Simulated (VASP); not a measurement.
# BiPd (P1) in VASP: further runs

The runs below take BiPd through single point, with PBEsol.

Everything below comes from runs of VASP 6.6.1. Logs are shortened: lines on timing, memory, paths and dates and some standing lists are left out, and cuts for length are marked.

### Step 1. The cell of the first run

The typed cell holds 4 atoms: a = 4.230 Å, b = 4.230 Å, c = 5.690 Å, α = 90.00°, β = 90.00°, γ = 120.00°.

### Step 2. Single point, PBEsol

INCAR

```
SYSTEM = BiPd
PREC = Accurate
ENCUT = 400
EDIFF = 1E-6
ISMEAR = -1
SIGMA = 0.08
LREAL = .False.
LASPH = .True.
NELM = 120
ALGO = Normal
ISIF = 2
LWAVE = .False.
LCHARG = .False.
GGA = PS
NBANDS = 33
GGA_COMPAT = .False.
```

KPOINTS

```
regular mesh
0
Gamma
  5 5 4
  0 0 0
```

POSCAR

```
BiPd
1.0
    4.2300000000      0.0000000000      0.0000000000
   -2.1150000000      3.6632874580      0.0000000000
    0.0000000000      0.0000000000      5.6900000000
Bi Pd
2 2
Direct
    0.3451858586      0.6719338922      0.2643031634
    0.6465423663      0.3196866239      0.7495240773
    0.0189260603      0.0096124043     -0.0133347979
    0.0014253378      0.0074629688      0.5081209139
```

Potentials or basis: VASP PAW PBE potentials, release 64 (Bi_d, Pd).

Command:

```sh
cat potpaw_PBE.64/Bi_d/POTCAR potpaw_PBE.64/Pd/POTCAR > POTCAR
mpirun -np 1 vasp_std > vasp.out
```

OUTCAR:

```text
SYSTEM = BiPd
   PREC = Accurate
   ENCUT = 400
   EDIFF = 1E-6
   ISMEAR = -1
   LREAL = .False.
   LASPH = .True.
   NELM = 120
   ISIF = 2
   GGA = PS

 ion  position               nearest neighbor table
   1  0.345  0.672  0.264-   4 2.78   4 2.80   4 2.85   3 2.90   3 2.90   3 2.93   2 3.64   2 3.66
                             2 3.76   2 3.77   2 3.78   2 3.89
   2  0.647  0.320  0.750-   3 2.67   4 2.73   4 2.80   3 2.84   3 2.87   4 2.87   1 3.64   1 3.66
                             1 3.76   1 3.77   1 3.78   1 3.89
   3  0.019  0.010  0.987-   2 2.67   4 2.72   2 2.84   2 2.87   1 2.90   1 2.90   1 2.93   4 2.97

   4  0.001  0.007  0.508-   3 2.72   2 2.73   1 2.78   1 2.80   2 2.80   1 2.85   2 2.87   3 2.97

  LATTYP: Found a hexagonal cell.
 ALAT       =     4.2300000000
 C/A-ratio  =     1.3451536643

  Lattice vectors:

 A1 = (   4.2300000000,   0.0000000000,   0.0000000000)
 A2 = (  -2.1150000000,   3.6632874580,   0.0000000000)
 A3 = (   0.0000000000,   0.0000000000,   5.6900000000)

Analysis of symmetry for initial positions (statically):
=====================================================================
 Subroutine PRICEL returns:
 Original cell was already a primitive cell.

 Routine SETGRP: Setting up the symmetry group for a
 hexagonal supercell.

 Subroutine GETGRP returns: Found  1 space group operations
 (whereof  1 operations were pure point group operations)
 out of a pool of 24 trial point group operations.

The static configuration has the point symmetry C_1 .

Analysis of symmetry for dynamics (positions and initial velocities):
=====================================================================
 Subroutine PRICEL returns:
 Original cell was already a primitive cell.

 Routine SETGRP: Setting up the symmetry group for a
 hexagonal supercell.

 Subroutine GETGRP returns: Found  1 space group operations
 (whereof  1 operations were pure point group operations)
 out of a pool of 24 trial point group operations.

The dynamic configuration has the point symmetry C_1 .

 Subroutine INISYM returns: Found  1 space group operations
 (whereof  1 operations are pure point group operations),
 and found     1 'primitive' translations

----------------------------------------------------------------------------------------

                                     Primitive cell

  volume of cell :      88.1706

[... 89 lines left out ...]
   LASPH  =      T    aspherical Exc in radial PAW
   ENCUT  =  400.0 eV  29.40 Ry    5.42 a.u.   6.90  6.90  9.28*2*pi/ulx,y,z
   NELM   =    120;   NELMIN=  2; NELMDL= -5     # of ELM steps
   EDIFF  = 0.1E-05   stopping-criterion for ELM
   LREAL  =      F    real-space projection
   EDIFFG = 0.1E-04   stopping-criterion for IOM
   NSW    =      0    number of steps for IOM
   IBRION =     -1    ionic relax: 0-MD 1-quasi-New 2-CG
   NFREE  =      0    steps in history (QN), initial steepest desc. (CG)
   ISIF   =      2    stress and relaxation
   ISYM   =      2    0-nonsym 1-usesym 2-fastsym
   POTIM  = 0.5000    time-step for ionic-motion
   TEBEG  =    0.0;   TEEND  =   0.0 temperature during run
   PSTRESS=    0.0 pullay stress
   NELECT =      50.0000    total number of electrons
   NUPDOWN=      -1.0000    fix difference up-down
   EMIN   =  10.00;   EMAX   =-10.00  energy-range for DOS
   EFERMI =   0.00;   METHOD = LEGACY
   ISMEAR =    -1;   SIGMA  =   0.08  broadening in eV -4-tet -1-fermi 0-gaus
   EFERMI_NEDOS =   21; number of points for ismear=-14 and -15
   IALGO  =     38    algorithm
   IMIX   =      4    mixing-type and parameters
     AMIX     =   0.40;   BMIX     =  1.00
     AMIX_MAG =   1.60;   BMIX_MAG =  1.00
  volume/ion in A,a.u.               =      22.04       148.75
  Fermi-wavevector in a.u.,A,eV,Ry     =   1.355055  2.560683 24.982668  1.836174
  Thomas-Fermi vector in A             =   2.482175
   LORBIT       =      0    0 simple, 1 ext, 2 COOP (PROOUT), +10 PAW based schemes
   GGA     = PS    functional components
   LHFCALC =     F    Hartree Fock is set to
   AEXX    =    0.0000 exact exchange contribution
   IVDW    =     0    specifies the selected vdW correction
   LEPSILON=     F    determine dielectric tensor
   LRPA    =     F    only Hartree local field effects (RPA)
 non-spin polarized calculation
  energy-cutoff  :      400.00
  volume of cell :       88.17
 maximum number of plane-waves:      1612
   NGX = 13   NGY = 13   NGZ = 19

 number of electron      50.0000007 magnetization

 Free energy of the ion-electron system (eV)
  ---------------------------------------------------
  ext. energy  EPLUGINS =         0.00000000
  ---------------------------------------------------
  free energy    TOTEN  =       -21.71787376 eV

  energy without entropy =      -21.67057126  energy(sigma->0) =      -21.69422251

 E-fermi :   8.7820     XC(G=0): -11.5127

 val. band max:        8.7680917973   @ k =  -0.2000   0.2000   0.0000
 cond. band min:       8.7847414113   @ k =   0.0000   0.2000   0.0000
 fundamental gap:      0.0166496139
 Fermi energy:         8.7820320066

 k-point     1 :       0.0000    0.0000    0.0000
  band No.  band energies     occupation
      1     -13.9245      2.00000
      2     -13.9147      2.00000
      3     -13.8991      2.00000
      4     -13.8894      2.00000
      5     -13.8843      2.00000
      6     -13.8330      2.00000
[... 853 lines left out ...]
     32      16.7949      0.00000
     33      17.9632      0.00000

 [... further k-points ...]

------------------------ aborting loop because EDIFF is reached ----------------------------------------

  FORCE on cell =-STRESS in cart. coord.  units (eV):
  Direction    XX          YY          ZZ          XY          YZ          ZX
  --------------------------------------------------------------------------------------
  -------------------------------------------------------------------------------------
  Total        1.3285494      0.1541864      0.6687941      0.8396472     -0.0651824     -0.0708019
  in kB       24.1415234      2.8017741     12.1528845     15.2575137     -1.1844514     -1.2865652
  external PRESSURE =      13.0320606 kB  Pullay stress =       0.0000000 kB

 VOLUME and BASIS-vectors are now :
 -----------------------------------------------------------------------------
  energy-cutoff  :      400.00
  volume of cell :       88.17
      direct lattice vectors                 reciprocal lattice vectors
     4.230000000  0.000000000  0.000000000     0.236406619  0.136489425  0.000000000
    -2.115000000  3.663287458  0.000000000     0.000000000  0.272978851  0.000000000
     0.000000000  0.000000000  5.690000000     0.000000000  0.000000000  0.175746924

 POSITION                                       TOTAL-FORCE (eV/Angst)
 -----------------------------------------------------------------------------------
      0.03900      2.46149      1.50388        -0.161153      0.010972     -0.498551
      2.05874      1.17110      4.26479         0.688858      0.572406      0.108757
      0.05973      0.03521      5.61412        -0.432448     -0.332317      1.019313
     -0.00976      0.02734      2.89121        -0.095258     -0.251061     -0.629519
 -----------------------------------------------------------------------------------
    total drift:                                0.000460     -0.000028     -0.000697

  FREE ENERGIE OF THE ION-ELECTRON SYSTEM (eV)
  ---------------------------------------------------
  free  energy   TOTEN  =       -21.7178737560 eV

  energy  without entropy=      -21.6705712585  energy(sigma->0) =      -21.69422251
```

OSZICAR:

```text
N       E                     dE             d eps       ncg     rms          rms(c)
DAV:   1     0.478523750161E+03    0.47852E+03   -0.21455E+04  3391   0.153E+03
DAV:   2     0.214271132846E+02   -0.45710E+03   -0.43925E+03  3528   0.442E+02
DAV:   3    -0.205815759716E+02   -0.42009E+02   -0.40960E+02  3919   0.148E+02
DAV:   4    -0.220097546752E+02   -0.14282E+01   -0.14250E+01  3971   0.288E+01
DAV:   5    -0.220775757346E+02   -0.67821E-01   -0.67817E-01  5020   0.573E+00    0.771E+00
DAV:   6    -0.218127276884E+02    0.26485E+00   -0.68343E-01  3849   0.673E+00    0.387E+00
DAV:   7    -0.217434315298E+02    0.69296E-01   -0.17423E-01  4259   0.403E+00    0.214E+00
DAV:   8    -0.217189784355E+02    0.24453E-01   -0.96536E-02  3939   0.240E+00    0.344E-01
DAV:   9    -0.217181869125E+02    0.79152E-03   -0.59034E-03  4076   0.919E-01    0.185E-01
DAV:  10    -0.217178857598E+02    0.30115E-03   -0.15324E-03  4004   0.498E-01    0.517E-02
DAV:  11    -0.217178699887E+02    0.15771E-04   -0.17215E-04  4012   0.136E-01    0.199E-02
DAV:  12    -0.217178738711E+02   -0.38824E-05   -0.21229E-05  3803   0.368E-02    0.583E-03
DAV:  13    -0.217178737560E+02    0.11514E-06   -0.28947E-06  3497   0.215E-02
   1 F= -.21717874E+02 E0= -.21694223E+02  d E =-.473025E-01
```

stdout:

```text
POSCAR found type information on POSCAR BiPd
 POSCAR found :  2 types and       4 ions
 scaLAPACK will be used
 -----------------------------------------------------------------------------
|                                                                             |
|                                                                             |
|     You enforced a specific xc type in the INCAR file but a different       |
|     I HOPE YOU KNOW WHAT YOU ARE DOING!                                     |
|                                                                             |
 -----------------------------------------------------------------------------

 LDA part: xc-table for (Slater+PW92), standard interpolation
 POSCAR, INCAR and KPOINTS ok, starting setup
 FFT: planning ... GRIDC
 FFT: planning ... GRID_SOFT
 FFT: planning ... GRID
 WAVECAR not read
 entering main loop
```

Run time: 97 s. Hardware: 1 thread of Oxide Virtual Turin-like, shared host; peak memory 0.19 GiB.

What came out:

```yaml
Free_energy: -21.7179 eV
Pressure: 1.3 GPa
Largest_force: 1.156 eV/Å
Band_gap_on_the_k_mesh: zero (bands 25 and 26 overlap by 3.29 eV)
```

Forces in eV/Å, atoms in the order of the input:
```
Bi  -0.161  0.011 -0.499
Bi   0.689  0.572  0.109
Pd  -0.432 -0.332  1.019
Pd  -0.095 -0.251 -0.630
```

Caveat: the PAW data sets were made with another functional, which shifts forces and pressure a little; spin-orbit coupling is left out, which moves the levels of the heavy elements.

### Step 3. Single point, PBEsol

INCAR

```
SYSTEM = BiPd
  PREC = Accurate
  ENCUT = 400
  EDIFF = 1E-6
  ISMEAR = -1
  SIGMA = 0.08
  LREAL = .FALSE.
  LASPH = .TRUE.
  NELM = 120
  ALGO = Normal
  ISIF = 2
  LWAVE = .FALSE.
  LCHARG = .FALSE.
  GGA = PS
  NBANDS = 33
  GGA_COMPAT = .FALSE.
```

KPOINTS

```
Automatic mesh
0
G
  5 5 4
  0 0 0
```

POSCAR

```
BiPd
1.0
    4.2300000000      0.0000000000      0.0000000000
   -2.1150000000      3.6632874580      0.0000000000
    0.0000000000      0.0000000000      5.6900000000
Bi Pd
2 2
Direct
    0.3509914173      0.6684277519      0.2703274165
    0.6445357165      0.3170728515      0.7519230228
    0.0220824251      0.0042055122     -0.0153158172
   -0.0024932340      0.0124882365      0.5101583480
```

Potentials or basis: VASP PAW PBE potentials, release 64 (Bi_d, Pd).

Command:

```sh
cat potpaw_PBE.64/Bi_d/POTCAR potpaw_PBE.64/Pd/POTCAR > POTCAR
mpirun -np 1 vasp_std > vasp.out
```

Run time: 1.7 min. Hardware: 1 thread of Oxide Virtual Turin-like, shared host; peak memory 0.19 GiB.

The run converged. Its results:

| Item | Value |
| --- | --- |
| Free energy | -21.6512 eV |
| Pressure | 1.8 GPa |
| Largest force | 1.416 eV/Å |
| Band gap on the k mesh | zero (bands 25 and 26 overlap by 3.24 eV) |

Forces in eV/Å, atoms in the order of the input:
```
Bi  -0.372  0.071 -0.686
Bi   0.762  0.659  0.090
Pd  -0.506 -0.382  1.267
Pd   0.117 -0.347 -0.671
```

Stress tensor (GPa, compression positive):
```
 2.88  2.07 -0.15
 2.07  0.74 -0.27
-0.15 -0.27  1.79
```

Levels at points of the mesh, in eV from the Fermi level:
```
           k point  band 22  band 23  band 24  band 25  band 26  band 27  band 28  band 29
(0.00, 0.00, 0.00)    -1.93     0.07     0.81     1.29     2.74     3.14     3.28     3.58
(0.00, 0.00, 0.50)    -2.61    -0.96    -0.45     2.37     2.44     2.59     2.60     5.09
```

Caveat: the PAW data sets were made with another functional, which shifts forces and pressure a little; spin-orbit coupling is left out, which moves the levels of the heavy elements.

The gap in the log of VASP goes by the Fermi energy; the results here count the filled bands.